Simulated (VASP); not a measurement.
Energy against volume of Cu₃Au (L1_2). All values below come from vdW-DF-cx, VASP's PBE PAW potentials (set 64) (plane waves; VASP 6.6.1).

```
V (Å³/atom)  E (eV/atom)
-----------  -----------
12.207          -1.02234
12.596          -1.04321
12.986          -1.04991
13.375          -1.04478
13.765          -1.02980
```

Task: Fit a third-order Birch-Murnaghan equation of state.

Result: 
```
Quantity                                         Value
---------------------------------------  -------------
volume per atom                          13.00 Å³/atom
bulk modulus                                   161 GPa
pressure derivative of the bulk modulus           5.06
lattice constant a                           0.3733 nm
```

Measured: a 3.750 Å (computed value off by -0.5 %), as given by Niraj K. Nepal et al., Physical Review B (2019), arXiv:1905.09348. The calculation is for a static lattice, while the measured a holds thermal and zero-point effects, which are part of the difference.

The compound is Cu3Au in the L1_2 structure. It was relaxed first.
